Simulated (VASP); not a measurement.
# TlBi (Pm-3m) in VASP: notebook

Runs on TlBi. Level: LDA. Tasks: electric field gradients.

Everything below comes from runs of VASP 6.6.1. Logs are shortened: lines on timing, memory, paths and dates and some standing lists are left out, and cuts for length are marked.

## (1) The undisturbed crystal

It takes space group Pm-3m (No. 221, cubic). The conventional cell has a = 3.992 Å, b = 3.992 Å, c = 3.992 Å, α = 90.00°, β = 90.00°, γ = 90.00°. Tl (site symmetry m-3m) has 8 Bi at 3.46 Å as nearest neighbours. Around Bi (site symmetry m-3m) lie 8 Tl at 3.46 Å.

The cell comes from a database or a generator and needn't be the stable form of this composition.

## (2) Electric field gradients, LDA (volume scaled by 0.95, crystal datasets)

INCAR

```
ALGO     = Normal         # electronic algorithm
EDIFF    = 1E-8           # SCF threshold, eV
ENCUT    = 520            # plane-wave cutoff, eV
GGA      = CA             # functional
ISIF     = 2              # what is computed and relaxed
ISMEAR   = -1             # smearing method
LASPH    = T              # aspherical terms in the spheres
LCHARG   = F              # write CHGCAR
LEFG     = T            
LREAL    = F              # projectors in reciprocal space
LWAVE    = F              # write WAVECAR
NBANDS   = 21             # bands
NELM     = 100            # most SCF steps
PREC     = Accurate       # precision mode
SIGMA    = 0.08           # smearing width, eV
```

KPOINTS

```
k-points
0
Gamma
  10 10 10
```

POSCAR

```
TlBi
1.0
    3.9240398425      0.0000000000      0.0000000000
    0.0000000000      3.9240398425      0.0000000000
    0.0000000000      0.0000000000      3.9240398425
Tl Bi
1 1
Direct
    0.0000000000      0.0000000000      0.0000000000
    0.5000000000      0.5000000000      0.5000000000
```

Potentials or basis: VASP PAW LDA potentials, release 64 (Tl_d, Bi_d).

Command:

```bash
cat potpaw_LDA.64/Tl_d/POTCAR potpaw_LDA.64/Bi_d/POTCAR > POTCAR
mpirun -np 1 vasp_std > vasp.out
```

OUTCAR:

```text
EDIFF = 1E-8
   ENCUT = 520
   GGA = CA
   ISIF = 2
   ISMEAR = -1
   LASPH = T
   LREAL = F
   NELM = 100
   PREC = Accurate

 ion  position               nearest neighbor table
   1  0.000  0.000  0.000-   2 3.40   2 3.40   2 3.40   2 3.40   2 3.40   2 3.40   2 3.40   2 3.40

   2  0.500  0.500  0.500-   1 3.40   1 3.40   1 3.40   1 3.40   1 3.40   1 3.40   1 3.40   1 3.40

  LATTYP: Found a simple cubic cell.
 ALAT       =     3.9240398425

  Lattice vectors:

 A1 = (   3.9240398425,   0.0000000000,   0.0000000000)
 A2 = (   0.0000000000,   3.9240398425,   0.0000000000)
 A3 = (   0.0000000000,   0.0000000000,   3.9240398425)

Analysis of symmetry for initial positions (statically):
=====================================================================
 Subroutine PRICEL returns:
 Original cell was already a primitive cell.

 Routine SETGRP: Setting up the symmetry group for a
 simple cubic supercell.

 Subroutine GETGRP returns: Found 48 space group operations
 (whereof 48 operations were pure point group operations)
 out of a pool of 48 trial point group operations.

The static configuration has the point symmetry O_h .

Analysis of symmetry for dynamics (positions and initial velocities):
=====================================================================
 Subroutine PRICEL returns:
 Original cell was already a primitive cell.

 Routine SETGRP: Setting up the symmetry group for a
 simple cubic supercell.

 Subroutine GETGRP returns: Found 48 space group operations
 (whereof 48 operations were pure point group operations)
 out of a pool of 48 trial point group operations.

The dynamic configuration has the point symmetry O_h .

 Subroutine INISYM returns: Found 48 space group operations
 (whereof 48 operations are pure point group operations),
 and found     1 'primitive' translations

----------------------------------------------------------------------------------------

                                     Primitive cell

  volume of cell :      60.4227

  direct lattice vectors                    reciprocal lattice vectors
     3.924039843  0.000000000  0.000000000     0.254839410  0.000000000  0.000000000
     0.000000000  3.924039843  0.000000000     0.000000000  0.254839410  0.000000000
     0.000000000  0.000000000  3.924039843     0.000000000  0.000000000  0.254839410

  length of vectors
     3.924039843  3.924039843  3.924039843     0.254839410  0.254839410  0.254839410

  position of ions in fractional coordinates (direct lattice)
     0.000000000  0.000000000  0.000000000
     0.500000000  0.500000000  0.500000000

  ion indices of the primitive-cell ions
   primitive index   ion index
                 1           1
                 2           2

----------------------------------------------------------------------------------------

 KPOINTS: k-points

Automatic generation of k-mesh.
 Grid dimensions read from file:
 generate k-points for:   10   10   10

 Generating k-lattice:

  Cartesian coordinates                     Fractional coordinates (reciprocal lattice)
     0.025483941  0.000000000  0.000000000     0.100000000  0.000000000  0.000000000
     0.000000000  0.025483941  0.000000000     0.000000000  0.100000000  0.000000000
     0.000000000  0.000000000  0.025483941     0.000000000  0.000000000  0.100000000

  Length of vectors
     0.025483941  0.025483941  0.025483941

  Shift w.r.t. Gamma in fractional coordinates (k-lattice)
     0.000000000  0.000000000  0.000000000

 Subroutine IBZKPT returns following result:
 ===========================================

 Found     56 irreducible k-points:

 Following reciprocal coordinates:
            Coordinates               Weight
  0.000000  0.000000  0.000000      1.000000
  0.100000  0.000000  0.000000      6.000000
  0.200000  0.000000  0.000000      6.000000
  0.300000  0.000000  0.000000      6.000000
  0.400000  0.000000  0.000000      6.000000
  0.500000  0.000000  0.000000      3.000000
[... 16 lines left out ...]
  0.200000  0.100000  0.100000     24.000000
  0.300000  0.100000  0.100000     24.000000
 [... further k-points ...]
   k-points           NKPTS =     56   k-points in BZ     NKDIM =     56   number of bands    NBANDS=     21
   number of dos      NEDOS =    301   number of ions     NIONS =      2
   total plane-waves  NPLWV =  27000
   dimension x,y,z NGX =    30 NGY =   30 NGZ =   30
   dimension x,y,z NGXF=    60 NGYF=   60 NGZF=   60
   ions per type =               1   1
   NGX,Y,Z   is equivalent  to a cutoff of  12.71, 12.71, 12.71 a.u.
   NGXF,Y,Z  is equivalent  to a cutoff of  25.42, 25.42, 25.42 a.u.
 SYSTEM =  unknown system
   PREC   = accura    normal or accurate (medium, high low for compatibility)
   ISTART =      0    job   : 0-new  1-cont  2-samecut
   ICHARG =      2    charge: 1-file 2-atom 10-const
   ISPIN  =      1    spin polarized calculation?
   LNONCOLLINEAR =      F non collinear calculations
   LSORBIT =      F    spin-orbit coupling
   LASPH  =      T    aspherical Exc in radial PAW
   ENCUT  =  520.0 eV  38.22 Ry    6.18 a.u.   7.30  7.30  7.30*2*pi/ulx,y,z
   NELM   =    100;   NELMIN=  2; NELMDL= -5     # of ELM steps
   EDIFF  = 0.1E-07   stopping-criterion for ELM
   LREAL  =      F    real-space projection
   EDIFFG = 0.1E-06   stopping-criterion for IOM
   NSW    =      0    number of steps for IOM
   IBRION =     -1    ionic relax: 0-MD 1-quasi-New 2-CG
   NFREE  =      0    steps in history (QN), initial steepest desc. (CG)
   ISIF   =      2    stress and relaxation
   ISYM   =      2    0-nonsym 1-usesym 2-fastsym
   POTIM  = 0.5000    time-step for ionic-motion
   TEBEG  =    0.0;   TEEND  =   0.0 temperature during run
   PSTRESS=    0.0 pullay stress
   NELECT =      28.0000    total number of electrons
   NUPDOWN=      -1.0000    fix difference up-down
   EMIN   =  10.00;   EMAX   =-10.00  energy-range for DOS
   EFERMI =   0.00;   METHOD = LEGACY
   ISMEAR =    -1;   SIGMA  =   0.08  broadening in eV -4-tet -1-fermi 0-gaus
   EFERMI_NEDOS =   21; number of points for ismear=-14 and -15
   IALGO  =     38    algorithm
   IMIX   =      4    mixing-type and parameters
     AMIX     =   0.40;   BMIX     =  1.00
     AMIX_MAG =   1.60;   BMIX_MAG =  1.00
  volume/ion in A,a.u.               =      30.21       203.88
  Fermi-wavevector in a.u.,A,eV,Ry     =   1.266857  2.394012 21.836337  1.604925
  Thomas-Fermi vector in A             =   2.400035
   LORBIT       =      0    0 simple, 1 ext, 2 COOP (PROOUT), +10 PAW based schemes
   GGA     = CA    functional components
   LHFCALC =     F    Hartree Fock is set to
   AEXX    =    0.0000 exact exchange contribution
   IVDW    =     0    specifies the selected vdW correction
   LEPSILON=     F    determine dielectric tensor
   LRPA    =     F    only Hartree local field effects (RPA)
 non-spin polarized calculation
  energy-cutoff  :      520.00
  volume of cell :       60.42
 maximum number of plane-waves:      1650
 NGX is ok and might be reduce to    30
   NGX = 15   NGY = 15   NGZ = 15

 number of electron      27.9999990 magnetization

 Free energy of the ion-electron system (eV)
  ---------------------------------------------------
  ext. energy  EPLUGINS =         0.00000000
  ---------------------------------------------------
  free energy    TOTEN  =        -7.34241807 eV

  energy without entropy =       -7.30794440  energy(sigma->0) =       -7.32518123

 E-fermi :   6.7471     XC(G=0): -10.4596

 val. band max:        6.7433076954   @ k =   0.5000   0.1000   0.0000
 cond. band min:       6.7492952700   @ k =   0.3000   0.1000   0.1000
 fundamental gap:      0.0059875746
 Fermi energy:         6.7471155531

 k-point     1 :       0.0000    0.0000    0.0000
  band No.  band energies     occupation
      1     -16.0073      2.00000
      2     -16.0073      2.00000
      3     -15.9709      2.00000
      4     -15.9709      2.00000
      5     -15.9709      2.00000
      6      -5.5312      2.00000
[... 13 lines left out ...]
     20      14.7735      0.00000
     21      18.2209      0.00000

 k-point     2 :       0.1000    0.0000    0.0000
  band No.  band energies     occupation
      1     -16.0070      2.00000
      2     -16.0029      2.00000
      3     -15.9721      2.00000
      4     -15.9721      2.00000
      5     -15.9707      2.00000
      6      -5.4502      2.00000
[... 13 lines left out ...]
     20      14.4053      0.00000
     21      17.5889      0.00000

 k-point     3 :       0.2000    0.0000    0.0000
  band No.  band energies     occupation
      1     -16.0065      2.00000
      2     -15.9916      2.00000
      3     -15.9752      2.00000
      4     -15.9752      2.00000
      5     -15.9702      2.00000
      6      -5.2177      2.00000
[... 13 lines left out ...]
     20      13.9440      0.00000
     21      16.4987      0.00000

 k-point     4 :       0.3000    0.0000    0.0000
  band No.  band energies     occupation
      1     -16.0058      2.00000
      2     -15.9790      2.00000
      3     -15.9790      2.00000
      4     -15.9775      2.00000
      5     -15.9696      2.00000
      6      -4.8745      2.00000
[... 13 lines left out ...]
     20      15.4732      0.00000
     21      15.8980      0.00000

 k-point     5 :       0.4000    0.0000    0.0000
  band No.  band energies     occupation
      1     -16.0052      2.00000
      2     -15.9821      2.00000
      3     -15.9821      2.00000
      4     -15.9691      2.00000
      5     -15.9662      2.00000
      6      -4.6018      2.00000
[... 13 lines left out ...]
     20      14.6593      0.00000
     21      18.1971      0.00000
[... 382 lines left out ...]
     20      15.7075      0.00000
     21      16.1345      0.00000

 k-point    22 :       0.1000    0.1000    0.1000
  band No.  band energies     occupation
      1     -16.0005      2.00000
      2     -16.0005      2.00000
      3     -15.9733      2.00000
      4     -15.9733      2.00000
      5     -15.9730      2.00000
      6      -5.3029      2.00000
[... 13 lines left out ...]
     20      14.0015      0.00000
     21      17.5371      0.00000

 k-point    23 :       0.2000    0.1000    0.1000
  band No.  band energies     occupation
      1     -15.9999      2.00000
      2     -15.9891      2.00000
      3     -15.9764      2.00000
      4     -15.9764      2.00000
      5     -15.9727      2.00000
      6      -5.1114      2.00000
[... 13 lines left out ...]
     20      14.2439      0.00000
     21      17.2049      0.00000

 k-point    24 :       0.3000    0.1000    0.1000
  band No.  band energies     occupation
      1     -15.9993      2.00000
      2     -15.9806      2.00000
      3     -15.9803      2.00000
      4     -15.9750      2.00000
      5     -15.9722      2.00000
      6      -4.8885      2.00000
[... 13 lines left out ...]
     20      16.0405      0.00000
     21      16.4721      0.00000

 [... further k-points ...]

------------------------ aborting loop because EDIFF is reached ----------------------------------------

  FORCE on cell =-STRESS in cart. coord.  units (eV):
  Direction    XX          YY          ZZ          XY          YZ          ZX
  --------------------------------------------------------------------------------------
  -------------------------------------------------------------------------------------
  Total       -0.9363804     -0.9363804     -0.9363804     -0.0000000     -0.0000000      0.0000000
  in kB      -24.8291968    -24.8291968    -24.8291968     -0.0000000     -0.0000000      0.0000000
  external PRESSURE =     -24.8291968 kB  Pullay stress =       0.0000000 kB

 VOLUME and BASIS-vectors are now :
 -----------------------------------------------------------------------------
  energy-cutoff  :      520.00
  volume of cell :       60.42
      direct lattice vectors                 reciprocal lattice vectors
     3.924039843  0.000000000  0.000000000     0.254839410  0.000000000  0.000000000
     0.000000000  3.924039843  0.000000000     0.000000000  0.254839410  0.000000000
     0.000000000  0.000000000  3.924039843     0.000000000  0.000000000  0.254839410

 POSITION                                       TOTAL-FORCE (eV/Angst)
 -----------------------------------------------------------------------------------
      0.00000      0.00000      0.00000         0.000000      0.000000      0.000000
      1.96202      1.96202      1.96202         0.000000      0.000000      0.000000
 -----------------------------------------------------------------------------------
    total drift:                                0.000000      0.000000      0.000000

  FREE ENERGIE OF THE ION-ELECTRON SYSTEM (eV)
  ---------------------------------------------------
  free  energy   TOTEN  =        -7.3424180667 eV

  energy  without entropy=       -7.3079444021  energy(sigma->0) =       -7.32518123

 Electric field gradients (V/A^2)
---------------------------------------------------------------------
 ion       V_xx      V_yy      V_zz      V_xy      V_xz      V_yz
---------------------------------------------------------------------
   1      -0.000    -0.000     0.000    -0.000     0.000    -0.000
   2      -0.000    -0.000     0.000     0.000     0.000    -0.000
---------------------------------------------------------------------

 Electric field gradients after diagonalization (V/A^2)
 (convention: |V_zz| > |V_xx| > |V_yy|)
----------------------------------------------------------------------
 ion       V_xx      V_yy      V_zz     asymmetry (V_yy - V_xx)/ V_zz
----------------------------------------------------------------------
   1      -0.000    -0.000     0.000       0.063
   2       0.000    -0.000    -0.000       1.644
----------------------------------------------------------------------

           NMR quadrupolar parameters

 Cq : quadrupolar parameter    Cq=e*Q*V_zz/h
 eta: asymmetry parameters     (V_yy - V_xx)/ V_zz
 Q  : nuclear electric quadrupole moment in mb (millibarn)
----------------------------------------------------------------------
 ion       Cq(MHz)       eta       Q (mb)
----------------------------------------------------------------------
   1       0.000       0.063       1.000
   2      -0.000       1.644       1.000
----------------------------------------------------------------------
```

It took 40 s on 1 thread of Intel Xeon Platinum 8259CL at 2.50GHz (Skylake/Cascade Lake), shared host; peak memory 0.19 GiB.

What came out:

```
Free energy            : -7.3424 eV
Pressure               : -2.5 GPa
Band gap on the k mesh : none (metal or under the smearing width)
```

Electric field gradients, principal values (V/Å²):
```
atom    Vxx    Vyy    Vzz
1 Tl  0.000  0.000  0.000
2 Bi  0.000  0.000  0.000
```

Caveat: spin-orbit coupling is left out, which moves the levels of the heavy elements.

[end of part 1 of 2]
